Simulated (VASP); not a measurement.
# Re2C (P1) in VASP: single point with PBEsol

Aim: the single point of Re2C with PBEsol.

Program: VASP 6.6.1. These are calculated values, not measurements. Logs are shortened: lines on timing, memory, paths and dates and some standing lists are left out, and cuts for length are marked.

### Step 1. The cell of the first run

The typed cell holds 6 atoms: a = 2.864 Å, b = 2.867 Å, c = 9.824 Å, α = 90.18°, β = 89.07°, γ = 120.74°.

### Step 2. Single point, PBEsol

INCAR

```
SYSTEM = Re2C
  PREC = Accurate
  ENCUT = 600
  EDIFF = 1E-6
  ISMEAR = 0
  SIGMA = 0.1
  LREAL = .False.
  LASPH = .True.
  NELM = 120
  ALGO = Normal
  ISIF = 2
  LWAVE = .False.
  LCHARG = .False.
  GGA = PS
  NBANDS = 27
  GGA_COMPAT = .False.
```

KPOINTS

```
regular mesh
0
Gamma
  8 8 2
  0 0 0
```

POSCAR

```
Re2C
1.0
    2.8636121151     -0.0435940931      0.0471402552
   -1.4279890727      2.4853953757      0.0266123381
   -0.0044763605     -0.1430784051      9.8228926651
Re C
4 2
Direct
    0.3631994866      0.6553628742      0.6085494691
    0.6656588458      0.3141937946      0.1083623758
    0.6453628649      0.2907631339      0.3978410395
    0.3383632851      0.6514935548      0.8906065885
    0.3407794057      0.6603260763      0.2485232534
    0.6428611254      0.3467876331      0.7507536206
```

Potentials or basis: VASP PAW PBE potentials, release 64 (Re, C).

Launch:

```bash
$ cat potpaw_PBE.64/Re/POTCAR potpaw_PBE.64/C/POTCAR > POTCAR
$ mpirun -np 1 vasp_std > vasp.out
```

OUTCAR:

```text
SYSTEM = Re2C
   PREC = Accurate
   ENCUT = 600
   EDIFF = 1E-6
   ISMEAR = 0
   LREAL = .False.
   LASPH = .True.
   NELM = 120
   ISIF = 2
   GGA = PS

 ion  position               nearest neighbor table
   1  0.363  0.655  0.609-   6 2.04   6 2.22   6 2.24   3 2.59   3 2.61   3 2.74   4 2.77
   2  0.666  0.314  0.108-   5 2.11   5 2.15   5 2.18   4 2.68   4 2.70   4 2.72   3 2.84
   3  0.645  0.291  0.398-   5 2.14   5 2.24   5 2.24   1 2.59   1 2.61   1 2.74   2 2.84
   4  0.338  0.651  0.891-   6 2.04   6 2.20   6 2.22   2 2.68   2 2.70   2 2.72   1 2.77
   5  0.341  0.660  0.249-   2 2.11   3 2.14   2 2.15   2 2.18   3 2.24   3 2.24
   6  0.643  0.347  0.751-   4 2.04   1 2.04   4 2.20   1 2.22   4 2.22   1 2.24

  LATTYP: Found a triclinic cell.
 ALAT       =     2.8643318583
 B/A-ratio  =     1.0007708861
 C/A-ratio  =     3.4297477186
 COS(alpha) =     0.0031179644
 COS(beta)  =     0.0162220508
 COS(gamma) =     0.5110757656

  Lattice vectors:

 A1 = (  -2.8636121151,   0.0435940931,  -0.0471402552)
 A2 = (  -1.4279890727,   2.4853953757,   0.0266123381)
 A3 = (   0.0044763605,   0.1430784051,  -9.8228926651)

Analysis of symmetry for initial positions (statically):
=====================================================================
 Subroutine PRICEL returns:
 Original cell was already a primitive cell.

 Routine SETGRP: Setting up the symmetry group for a
 triclinic supercell.

 Subroutine GETGRP returns: Found  1 space group operations
 (whereof  1 operations were pure point group operations)
 out of a pool of  2 trial point group operations.

The static configuration has the point symmetry C_1 .

Analysis of symmetry for dynamics (positions and initial velocities):
=====================================================================
 Subroutine PRICEL returns:
 Original cell was already a primitive cell.

 Routine SETGRP: Setting up the symmetry group for a
 triclinic supercell.

 Subroutine GETGRP returns: Found  1 space group operations
 (whereof  1 operations were pure point group operations)
 out of a pool of  2 trial point group operations.

The dynamic configuration has the point symmetry C_1 .

 Subroutine INISYM returns: Found  1 space group operations
 (whereof  1 operations are pure point group operations),
 and found     1 'primitive' translations

----------------------------------------------------------------------------------------

                                     Primitive cell

  volume of cell :      69.3211

  direct lattice vectors                    reciprocal lattice vectors
     2.863612115 -0.043594093  0.047140255     0.352238554  0.202346115  0.003107853
    -1.427989073  2.485395376  0.026612338     0.006080040  0.405780454  0.005913292
    -0.004476361 -0.143078405  9.822892665    -0.001706872 -0.002070410  0.101772071

  length of vectors
     2.864331858  2.866539932  9.823935656     0.406233440  0.405869081  0.101807438

  position of ions in fractional coordinates (direct lattice)
     0.363199487  0.655362874  0.608549469
     0.665658846  0.314193795  0.108362376
     0.645362865  0.290763134  0.397841040
     0.338363285  0.651493555  0.890606588
     0.340779406  0.660326076  0.248523253
     0.642861125  0.346787633  0.750753621

  ion indices of the primitive-cell ions
   primitive index   ion index
                 1           1
                 2           2
                 3           3
                 4           4
                 5           5
                 6           6

----------------------------------------------------------------------------------------

 KPOINTS: regular mesh

Automatic generation of k-mesh.
 Grid dimensions read from file:
 generate k-points for:    8    8    2

 Generating k-lattice:

  Cartesian coordinates                     Fractional coordinates (reciprocal lattice)
     0.044029819  0.025293264  0.000388482     0.125000000  0.000000000 -0.000000000
     0.000760005  0.050722557  0.000739162    -0.000000000  0.125000000  0.000000000
    -0.000853436 -0.001035205  0.050886035     0.000000000  0.000000000  0.500000000

  Length of vectors
     0.050779180  0.050733635  0.050903719

  Shift w.r.t. Gamma in fractional coordinates (k-lattice)
     0.000000000  0.000000000  0.000000000

 Subroutine IBZKPT returns following result:
 ===========================================

 Found     68 irreducible k-points:

 Following reciprocal coordinates:
            Coordinates               Weight
  0.000000  0.000000  0.000000      1.000000
  0.125000 -0.000000  0.000000      2.000000
  0.250000 -0.000000  0.000000      2.000000
  0.375000  0.000000  0.000000      2.000000
  0.500000 -0.000000  0.000000      1.000000
 -0.000000  0.125000  0.000000      2.000000
[... 16 lines left out ...]
  0.125000  0.375000  0.000000      2.000000
  0.250000  0.375000  0.000000      2.000000
 [... further k-points ...]
   k-points           NKPTS =     68   k-points in BZ     NKDIM =     68   number of bands    NBANDS=     27
   number of dos      NEDOS =    301   number of ions     NIONS =      6
   total plane-waves  NPLWV =  46080
   dimension x,y,z NGX =    24 NGY =   24 NGZ =   80
   dimension x,y,z NGXF=    48 NGYF=   48 NGZF=  160
   ions per type =               4   2
   NGX,Y,Z   is equivalent  to a cutoff of  13.93, 13.92, 13.54 a.u.
   NGXF,Y,Z  is equivalent  to a cutoff of  27.86, 27.84, 27.08 a.u.
 SYSTEM =  Re2C
   PREC   = accura    normal or accurate (medium, high low for compatibility)
   ISTART =      0    job   : 0-new  1-cont  2-samecut
   ICHARG =      2    charge: 1-file 2-atom 10-const
   ISPIN  =      1    spin polarized calculation?
   LNONCOLLINEAR =      F non collinear calculations
   LSORBIT =      F    spin-orbit coupling
   LASPH  =      T    aspherical Exc in radial PAW
   ENCUT  =  600.0 eV  44.10 Ry    6.64 a.u.   5.72  5.73 19.62*2*pi/ulx,y,z
   NELM   =    120;   NELMIN=  2; NELMDL= -5     # of ELM steps
   EDIFF  = 0.1E-05   stopping-criterion for ELM
   LREAL  =      F    real-space projection
   EDIFFG = 0.1E-04   stopping-criterion for IOM
   NSW    =      0    number of steps for IOM
   IBRION =     -1    ionic relax: 0-MD 1-quasi-New 2-CG
   NFREE  =      0    steps in history (QN), initial steepest desc. (CG)
   ISIF   =      2    stress and relaxation
   ISYM   =      2    0-nonsym 1-usesym 2-fastsym
   POTIM  = 0.5000    time-step for ionic-motion
   TEBEG  =    0.0;   TEEND  =   0.0 temperature during run
   PSTRESS=    0.0 pullay stress
   NELECT =      36.0000    total number of electrons
   NUPDOWN=      -1.0000    fix difference up-down
   EMIN   =  10.00;   EMAX   =-10.00  energy-range for DOS
   EFERMI =   0.00;   METHOD = LEGACY
   ISMEAR =     0;   SIGMA  =   0.10  broadening in eV -4-tet -1-fermi 0-gaus
   EFERMI_NEDOS =   21; number of points for ismear=-14 and -15
   IALGO  =     38    algorithm
   IMIX   =      4    mixing-type and parameters
     AMIX     =   0.40;   BMIX     =  1.00
     AMIX_MAG =   1.60;   BMIX_MAG =  1.00
  volume/ion in A,a.u.               =      11.55        77.97
  Fermi-wavevector in a.u.,A,eV,Ry     =   1.315893  2.486676 23.559483  1.731573
  Thomas-Fermi vector in A             =   2.446043
   LORBIT       =      0    0 simple, 1 ext, 2 COOP (PROOUT), +10 PAW based schemes
   GGA     = PS    functional components
   LHFCALC =     F    Hartree Fock is set to
   AEXX    =    0.0000 exact exchange contribution
   IVDW    =     0    specifies the selected vdW correction
   LEPSILON=     F    determine dielectric tensor
   LRPA    =     F    only Hartree local field effects (RPA)
 non-spin polarized calculation
 Gauss-broadening in eV      SIGMA  =   0.10
  energy-cutoff  :      600.00
  volume of cell :       69.32
 maximum number of plane-waves:      2331
   NGX = 11   NGY = 11   NGZ = 39

 number of electron      36.0000000 magnetization

 Free energy of the ion-electron system (eV)
  ---------------------------------------------------
  ext. energy  EPLUGINS =         0.00000000
  ---------------------------------------------------
  free energy    TOTEN  =       -72.89400816 eV

  energy without entropy =      -72.88188689  energy(sigma->0) =      -72.88794753

 E-fermi :   8.4981     XC(G=0): -13.8523

 val. band max:        8.4819472299   @ k =  -0.2500   0.1250   0.5000
 cond. band min:       8.5044062410   @ k =   0.0000   0.0000   0.0000
 fundamental gap:      0.0224590112
 Fermi energy:         8.4980765247

 k-point     1 :       0.0000    0.0000    0.0000
  band No.  band energies     occupation
      1      -5.8290      2.00000
      2      -5.1159      2.00000
      3      -1.0312      2.00000
      4       0.2897      2.00000
      5       2.5593      2.00000
      6       3.1306      2.00000
[... 19 lines left out ...]
     26      11.3955      0.00000
     27      12.4597      0.00000

 k-point     2 :       0.1250   -0.0000    0.0000
  band No.  band energies     occupation
      1      -5.4821      2.00000
      2      -4.8780      2.00000
      3      -0.4726      2.00000
      4       0.7387      2.00000
      5       2.8058      2.00000
      6       2.8768      2.00000
[... 19 lines left out ...]
     26      12.1916      0.00000
     27      12.6374      0.00000

 k-point     3 :       0.2500   -0.0000    0.0000
  band No.  band energies     occupation
      1      -4.6238      2.00000
      2      -4.2762      2.00000
      3       0.8246      2.00000
      4       1.5093      2.00000
      5       1.6428      2.00000
      6       3.0734      2.00000
[... 594 lines left out ...]
      1      -3.3947      2.00000
      2      -3.1272      2.00000
      3       0.4148      2.00000
      4       1.3319      2.00000
      5       1.6701      2.00000
      6       2.2920      2.00000
[... 19 lines left out ...]
     26      12.8972      0.00000
     27      13.5138      0.00000

 k-point    24 :       0.2500    0.3750    0.0000
  band No.  band energies     occupation
      1      -3.0821      2.00000
      2      -2.8454      2.00000
      3       1.0246      2.00000
      4       1.2335      2.00000
      5       2.2589      2.00000
      6       2.4780      2.00000
[... 19 lines left out ...]
     26      13.8372      0.00000
     27      14.2285      0.00000

 [... further k-points ...]

------------------------ aborting loop because EDIFF is reached ----------------------------------------

  FORCE on cell =-STRESS in cart. coord.  units (eV):
  Direction    XX          YY          ZZ          XY          YZ          ZX
  --------------------------------------------------------------------------------------
  -------------------------------------------------------------------------------------
  Total       -2.4109542     -0.7090106      0.7977959      0.0811785     -0.7833667     -1.8268615
  in kB      -55.7229140    -16.3869284     18.4389698      1.8762288    -18.1054757    -42.2231345
  external PRESSURE =     -17.8902909 kB  Pullay stress =       0.0000000 kB

 VOLUME and BASIS-vectors are now :
 -----------------------------------------------------------------------------
  energy-cutoff  :      600.00
  volume of cell :       69.32
      direct lattice vectors                 reciprocal lattice vectors
     2.863612115 -0.043594093  0.047140255     0.352238554  0.202346115  0.003107853
    -1.427989073  2.485395376  0.026612338     0.006080040  0.405780454  0.005913292
    -0.004476361 -0.143078405  9.822892665    -0.001706872 -0.002070410  0.101772071

 POSITION                                       TOTAL-FORCE (eV/Angst)
 -----------------------------------------------------------------------------------
      0.10149      1.52593      6.01228        -2.251200     -0.015133      0.047378
      1.45704      0.73637      1.10417         0.123726      0.300048      0.350869
      1.43108      0.63760      3.94611         0.972471      1.167648     -1.601321
      0.03463      1.47704      8.78162        -1.136373      0.583127      0.677538
      0.03181      1.59076      2.47485        -0.330498     -0.860878      0.405769
      1.34234      0.72646      7.41411         2.621873     -1.174811      0.119766
 -----------------------------------------------------------------------------------
    total drift:                               -0.000119      0.000158      0.000047

  FREE ENERGIE OF THE ION-ELECTRON SYSTEM (eV)
  ---------------------------------------------------
  free  energy   TOTEN  =       -72.8940081628 eV

  energy  without entropy=      -72.8818868919  energy(sigma->0) =      -72.88794753
```

It took 5.9 min on 1 thread of Intel Xeon 8481C, shared host; peak memory 0.29 GiB.

What came out:

```
Free energy            : -72.8940 eV
Pressure               : -1.8 GPa
Largest force          : 2.876 eV/Å
Band gap on the k mesh : zero (bands 18 and 19 overlap by 3.19 eV)
```

Forces in eV/Å, atoms in the order of the input:
```
Re  -2.251 -0.015  0.047
Re   0.124  0.300  0.351
Re   0.972  1.168 -1.601
Re  -1.136  0.583  0.678
C   -0.330 -0.861  0.406
C    2.622 -1.175  0.120
```

Levels at points of the mesh, in eV from the Fermi level:
| k point | band 15 | band 16 | band 17 | band 18 | band 19 | band 20 | band 21 | band 22 |
| --- | --- | --- | --- | --- | --- | --- | --- | --- |
| (0.00, 0.00, 0.00) | -1.87 | -1.73 | -1.52 | -1.40 | 0.01 | 0.27 | 0.66 | 0.88 |
| (0.50, 0.00, 0.00) | -1.12 | -0.82 | 0.24 | 1.89 | 2.15 | 2.92 | 3.13 | 3.24 |
| (0.00, 0.50, 0.00) | -1.21 | -0.89 | -0.04 | 1.96 | 2.13 | 2.81 | 3.13 | 3.31 |
| (0.50, 0.50, 0.00) | -1.16 | -0.75 | -0.18 | 2.02 | 2.25 | 2.79 | 3.09 | 3.32 |
| (0.00, 0.00, 0.50) | -1.88 | -1.80 | -1.41 | -1.17 | -0.72 | -0.38 | 0.93 | 1.24 |
| (0.50, 0.00, 0.50) | -0.70 | -0.36 | -0.19 | 0.20 | 2.70 | 2.86 | 3.21 | 3.28 |
| (0.00, 0.50, 0.50) | -0.74 | -0.52 | -0.04 | 0.19 | 2.66 | 2.68 | 3.25 | 3.28 |
| (0.50, 0.50, 0.50) | -0.74 | -0.56 | 0.09 | 0.27 | 2.65 | 2.72 | 3.19 | 3.26 |

Caveat: the stress differs along the axes, from -6 to 2 GPa; the PAW data sets were made with another functional, which shifts forces and pressure a little; spin-orbit coupling is left out, which moves the levels of the heavy elements.

The gap in the log of VASP goes by the Fermi energy; the results here count the filled bands.